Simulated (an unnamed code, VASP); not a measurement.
## Ca3AsCl3 (Pm-3m): VASP beside the unnamed code

Wanted: the spread between two codes on one cell, functional and k mesh. The cell is taken from a series of runs on this material, whose earlier steps may have relaxed, scaled, displaced or heated it; both programs get it as it stands.

Main program and level: unnamed code; plane waves, with VASP 6.6.1 beside it; r2SCAN.

### Step 1. The structure

The structure is cubic, space group Pm-3m (No. 221). The conventional cell has a = 5.756 Å, b = 5.756 Å, c = 5.756 Å, α = 90.00°, β = 90.00°, γ = 90.00°. Ca has 2 As at 2.88 Å and 4 Cl at 2.88 Å nearest. As has 6 Ca at 2.88 Å nearest. Nearest to Cl lie 4 Ca at 2.88 Å. Farther neighbours and most contacts between anions are not listed.

### Step 2. VASP: relaxation of cell and atoms, r2SCAN

The relaxed volume is the usual yardstick between codes: in a stiff, nearly cubic crystal its relative difference is about their pressure difference at one cell divided by the bulk modulus.

Lines of VASP's logs that name or quote its potential files are left out.

INCAR reads:

```
PREC = Accurate
ENCUT = 600
EDIFF = 1E-6
ISMEAR = -1
SIGMA = 0.01
LREAL = F
LASPH = T
NELM = 80
ALGO = Normal
ISIF = 3
LWAVE = F
LCHARG = F
METAGGA = R2SCAN
LMIXTAU = T
IBRION = 2
NSW = 80
EDIFFG = -0.01
```

POSCAR reads:

```
Ca3AsCl3
1.0
    5.7561746000      0.0000000000      0.0000000000
    0.0000000000      5.7561746000      0.0000000000
    0.0000000000      0.0000000000      5.7561746000
Ca As Cl
3 1 3
Direct
    0.5000000000      0.0000000000      0.0000000000
    0.0000000000      0.5000000000      0.0000000000
    0.0000000000      0.0000000000      0.5000000000
    0.0000000000      0.0000000000      0.0000000000
    0.5000000000      0.0000000000      0.5000000000
    0.5000000000      0.5000000000      0.0000000000
    0.0000000000      0.5000000000      0.5000000000
```

KPOINTS reads:

```
Automatic mesh
0
Gamma
  5 5 5
```

Potentials, in the order of the species: Ca_sv, As and Cl (PBE family, release 64).

The run is started by

```sh
> mpirun -np 1 vasp_std > vasp.out
```

Numbers of over 12 decimals in the logs are rounded to 6 here.

What it wrote:

```text
[banner, memory and clock lines left out]
POSCAR found type information on POSCAR CaAsCl
 POSCAR found :  3 types and       7 ions
|                                                                             |
|                                                                             |
|     You enforced a specific xc type in the INCAR file but a different       |
|     [... a line on the potential file left out ...]
|     I HOPE YOU KNOW WHAT YOU ARE DOING!                                     |
|                                                                             |

 LDA part: xc-table for (None), standard interpolation
 POSCAR, INCAR and KPOINTS ok, starting setup
 FFT: planning ... GRIDC
 FFT: planning ... GRID_SOFT
 FFT: planning ... GRID
 WAVECAR not read
 entering main loop
N       E                     dE             d eps       ncg     rms          rms(c)
DAV:   1     0.533667814706E+03    0.53367E+03   -0.29697E+04   660   0.179E+03
DAV:   2    -0.352428740553E+02   -0.56891E+03   -0.56355E+03   851   0.450E+02
DAV:   3    -0.793407114530E+02   -0.44098E+02   -0.44018E+02   938   0.105E+02
DAV:   4    -0.823258290435E+02   -0.29851E+01   -0.29816E+01  1224   0.252E+01
DAV:   5    -0.824383783321E+02   -0.11255E+00   -0.11254E+00   984   0.378E+00    0.732E+00
DAV:   6    -0.740958665695E+02    0.83425E+01   -0.69221E+00  1006   0.180E+01    0.623E+00
DAV:   7    -0.667811973138E+02    0.73147E+01   -0.24209E+00   799   0.108E+01    0.218E+00
DAV:   8    -0.693672700428E+02   -0.25861E+01   -0.19193E+00   783   0.776E+00    0.114E+00
DAV:   9    -0.710734531395E+02   -0.17062E+01   -0.94638E-01   774   0.729E+00    0.129E+00
DAV:  10    -0.691476188786E+02    0.19258E+01   -0.51638E-01   710   0.472E+00    0.863E-01
DAV:  11    -0.700207002434E+02   -0.87308E+00   -0.96282E-01   662   0.807E+00    0.277E-01
DAV:  12    -0.700272603679E+02   -0.65601E-02   -0.46406E-02   791   0.164E+00    0.228E-01
DAV:  13    -0.699958288402E+02    0.31432E-01   -0.15168E-02   773   0.956E-01    0.137E-01
DAV:  14    -0.700384155474E+02   -0.42587E-01   -0.45184E-02   673   0.199E+00    0.108E-01
DAV:  15    -0.700447596103E+02   -0.63441E-02   -0.61563E-03   744   0.779E-01    0.118E-01
DAV:  16    -0.700455520402E+02   -0.79243E-03   -0.10401E-03   824   0.278E-01    0.767E-02
DAV:  17    -0.700465853300E+02   -0.10333E-02   -0.18466E-03   824   0.271E-01    0.306E-02
DAV:  18    -0.700464602481E+02    0.12508E-03   -0.16165E-04   912   0.956E-02    0.326E-02
DAV:  19    -0.700466467738E+02   -0.18653E-03   -0.23658E-05   776   0.452E-02    0.278E-02
DAV:  20    -0.700469185990E+02   -0.27183E-03   -0.27376E-04   703   0.121E-01    0.697E-03
DAV:  21    -0.700469203901E+02   -0.17911E-05   -0.15896E-05   840   0.288E-02    0.585E-03
DAV:  22    -0.700469192861E+02    0.11040E-05   -0.13119E-06   574   0.840E-03    0.653E-03
DAV:  23    -0.700469216503E+02   -0.23642E-05   -0.59726E-06   648   0.158E-02    0.299E-03
DAV:  24    -0.700469223566E+02   -0.70623E-06   -0.18089E-06   456   0.956E-03
   1 F= -.70046922E+02 E0= -.70046922E+02  d E =-.700469E+02
       N       E                     dE             d eps       ncg     rms          rms(c)
DAV:   1    -0.700477150219E+02   -0.79337E-03   -0.22982E-02   730   0.108E+00    0.164E-01
DAV:   2    -0.700471053494E+02    0.60967E-03   -0.17582E-03   892   0.259E-01    0.817E-02
DAV:   3    -0.700469114432E+02    0.19391E-03   -0.61713E-04   958   0.163E-01    0.253E-02
DAV:   4    -0.700469420656E+02   -0.30622E-04   -0.13855E-04   771   0.864E-02    0.125E-02
DAV:   5    -0.700469599946E+02   -0.17929E-04   -0.27374E-05  1005   0.296E-02    0.989E-03
DAV:   6    -0.700469640329E+02   -0.40383E-05   -0.34543E-05   907   0.385E-02    0.310E-03
DAV:   7    -0.700469757348E+02   -0.11702E-04   -0.19006E-05   675   0.347E-02    0.287E-03
DAV:   8    -0.700469759099E+02   -0.17510E-06   -0.44088E-06   552   0.176E-02
   2 F= -.70046976E+02 E0= -.70046976E+02  d E =-.535534E-04
[... lines that VASP prints between these steps are left out, but for these:]
 reached required accuracy - stopping structural energy minimisation
```

From OUTCAR (step 2):

```text
 ion  position               nearest neighbor table
   1  0.500  0.000  0.000-   4 2.88   5 2.88   6 2.88   5 2.88   6 2.88   4 2.88
   2  0.000  0.500  0.000-   4 2.88   6 2.88   7 2.88   7 2.88   4 2.88   6 2.88
   3  0.000  0.000  0.500-   4 2.88   5 2.88   7 2.88   4 2.88   7 2.88   5 2.88
   4  0.000  0.000  0.000-   1 2.88   2 2.88   3 2.88   3 2.88   2 2.88   1 2.88
   5  0.500  0.000  0.500-   1 2.88   3 2.88   1 2.88   3 2.88
   6  0.500  0.500  0.000-   1 2.88   2 2.88   1 2.88   2 2.88
   7  0.000  0.500  0.500-   2 2.88   3 2.88   2 2.88   3 2.88

----------------------------------------------------------------------------------------

  volume of cell :     190.7225

  direct lattice vectors                    reciprocal lattice vectors
     5.756174600  0.000000000  0.000000000     0.173726488  0.000000000  0.000000000
     0.000000000  5.756174600  0.000000000     0.000000000  0.173726488  0.000000000
     0.000000000  0.000000000  5.756174600     0.000000000  0.000000000  0.173726488

 Following reciprocal coordinates:
            Coordinates               Weight
  0.000000  0.000000  0.000000      1.000000
  0.200000  0.000000  0.000000      6.000000
  0.400000  0.000000  0.000000      6.000000
  0.200000  0.200000  0.000000     12.000000
  0.400000  0.200000  0.000000     24.000000
  0.400000  0.400000  0.000000     12.000000
  0.200000  0.200000  0.200000      8.000000
  0.400000  0.200000  0.200000     24.000000
  0.400000  0.400000  0.200000     24.000000
  0.400000  0.400000  0.400000      8.000000
   k-points           NKPTS =     10   k-points in BZ     NKDIM =     10   number of bands    NBANDS=     33
[...]
28       1.9745      2.00000
     29       4.9623      0.00000
     30       5.1684      0.00000
     31       5.2987      0.00000
     32       6.2299      0.00000
     33       6.4970      0.00000

 k-point     5 :       0.4000    0.2000    0.0000
  band No.  band energies     occupation
      1     -39.8883      2.00000
      2     -39.8848      2.00000
      3     -39.8826      2.00000
      4     -20.1316      2.00000
      5     -20.1051      2.00000
      6     -20.0975      2.00000
      7     -20.0924      2.00000
      8     -20.0870      2.00000
      9     -20.0684      2.00000
     10     -19.9581      2.00000
     11     -19.9283      2.00000
     12     -19.9079      2.00000
     13     -14.0534      2.00000
     14     -13.9997      2.00000
     15     -13.9131      2.00000
     16      -6.8532      2.00000
     17      -2.4468      2.00000
     18      -2.3662      2.00000
     19      -2.2631      2.00000
     20      -2.1481      2.00000
     21      -1.9784      2.00000
     22      -1.9707      2.00000
     23      -1.6550      2.00000
     24      -1.3114      2.00000
     25      -1.0842      2.00000
     26       1.0888      2.00000
     27       1.5831      2.00000
     28       1.7649      2.00000
     29       5.1984      0.00000
     30       6.0233      0.00000
     31       6.1221      0.00000
     32       6.3037      0.00000
     33       6.6453      0.00000

 k-point     6 :       0.4000    0.4000    0.0000
  band No.  band energies     occupation
      1     -39.8868      2.00000
      2     -39.8849      2.00000
      3     -39.8839      2.00000
      4     -20.1539      2.00000
      5     -20.1054      2.00000
      6     -20.1054      2.00000
      7     -20.0893      2.00000
      8     -20.0874      2.00000
      9     -20.0549      2.00000
     10     -19.9763      2.00000
     11     -19.9308      2.00000
     12     -19.8951      2.00000
     13     -13.9994      2.00000
     14     -13.9758      2.00000
     15     -13.9030      2.00000
     16      -6.7608      2.00000
     17      -2.5807      2.00000
     18      -2.4623      2.00000
     19      -2.4368      2.00000
     20      -2.0552      2.00000
     21      -1.9973      2.00000
     22      -1.9880      2.00000
     23      -1.8874      2.00000
     24      -1.4373      2.00000
     25      -0.9578      2.00000
     26       1.0825      2.00000
     27       1.1361      2.00000
     28       1.5598      2.00000
     29       6.0815      0.00000
     30       6.2605      0.00000
     31       6.5181      0.00000
     32       6.7309      0.00000
     33       6.8691      0.00000

 k-point     7 :       0.2000    0.2000    0.2000
  band No.  band energies     occupation
      1     -39.8894      2.00000
      2     -39.8831      2.00000
      3     -39.8831      2.00000
      4     -20.1210      2.00000
      5     -20.1130      2.00000
      6     -20.1130      2.00000
      7     -20.0794      2.00000
      8     -20.0794      2.00000
      9     -20.0721      2.00000
     10     -19.9607      2.00000
     11     -19.9143      2.00000
     12     -19.9143      2.00000
     13     -14.0899      2.00000
     14     -13.9551      2.00000
     15     -13.9551      2.00000
     16      -6.8828      2.00000
     17      -2.3964      2.00000
     18      -2.3613      2.00000
     19      -2.3613      2.00000
     20      -2.0479      2.00000
     21      -2.0479      2.00000
     22      -1.8978      2.00000
     23      -1.6402      2.00000
     24      -1.1331      2.00000
     25      -1.1331      2.00000
     26       1.4228      2.00000
     27       1.7132      2.00000
     28       1.7132      2.00000
     29       5.3139      0.00000
     30       5.3139      0.00000
     31       5.4654      0.00000
     32       6.3713      0.00000
     33       6.8996      0.00000

------------------------ aborting loop because EDIFF is reached ----------------------------------------

  FORCE on cell =-STRESS in cart. coord.  units (eV):
  Direction    XX          YY          ZZ          XY          YZ          ZX
  --------------------------------------------------------------------------------------
  augment    29.99692    29.99692    29.99692    -0.00000     0.00000    -0.00000
  -------------------------------------------------------------------------------------
  Total        0.0013600      0.0013600      0.0013600     -0.0000000     -0.0000000     -0.0000000
  in kB        0.0114435      0.0114435      0.0114435     -0.0000000     -0.0000000     -0.0000000
  external PRESSURE =       0.0114435 kB  Pullay stress =       0.0000000 kB

 VOLUME and BASIS-vectors are now :
 -----------------------------------------------------------------------------
  energy-cutoff  :      600.00
  volume of cell :      190.42
      direct lattice vectors                 reciprocal lattice vectors
     5.753101891 -0.000000000  0.000000000     0.173819275 -0.000000000 -0.000000000
     0.000000000  5.753101891 -0.000000000     0.000000000  0.173819275 -0.000000000
     0.000000000  0.000000000  5.753101891     0.000000000  0.000000000  0.173819275

 POSITION                                       TOTAL-FORCE (eV/Angst)
 -----------------------------------------------------------------------------------
      2.87655     -0.00000      0.00000        -0.000000     -0.000000      0.000000
      0.00000      2.87655     -0.00000        -0.000000     -0.000000      0.000000
      0.00000      0.00000      2.87655        -0.000000     -0.000000      0.000000
      0.00000      0.00000      0.00000        -0.000000     -0.000000      0.000000
      2.87655      0.00000      2.87655        -0.000000      0.000000      0.000000
      2.87655      2.87655     -0.00000         0.000000     -0.000000      0.000000
      0.00000      2.87655      2.87655         0.000000     -0.000000      0.000000
 -----------------------------------------------------------------------------------
    total drift:                                0.000000      0.000000      0.000000

  FREE ENERGIE OF THE ION-ELECTRON SYSTEM (eV)
  ---------------------------------------------------
  free  energy   TOTEN  =       -70.0469759099 eV

  energy  without entropy=      -70.0469759099  energy(sigma->0) =      -70.04697591

 reached required accuracy - stopping structural energy minimisation

[... 3 further parts left out ...]
```

CONTCAR:

```
Ca3AsCl3
   1.00000000000000
     5.7531018910348823   -0.0000000000000000    0.0000000000000000
     0.0000000000000000    5.7531018910348823   -0.0000000000000000
     0.0000000000000000    0.0000000000000000    5.7531018910348823
  Ca              As              Cl
     3     1     3
Direct
     0.5000000000000000    0.0000000000000000    0.0000000000000000
     0.0000000000000000    0.5000000000000000    0.0000000000000000
     0.0000000000000000    0.0000000000000000    0.5000000000000000
     0.0000000000000000    0.0000000000000000    0.0000000000000000
     0.5000000000000000    0.0000000000000000    0.5000000000000000
     0.5000000000000000    0.5000000000000000    0.0000000000000000
     0.0000000000000000    0.5000000000000000    0.5000000000000000
```

(Part 1 of 2 ends here.)

[Lines on the potential files, build, host, timing and source positions are cut from VASP's logs without a mark.]

[Logs are printed without paths, hosts, clocks, repeated set-up lines and the standing remarks that a program may print on its own settings, such as how far it seeks lower states.]

[Hosts, paths, dates, database ids (printed as entryN), source tags and the programs' standing remarks are cut or masked in the printed files.]

[VASP runs that did not converge can be left out without a line of their own.]
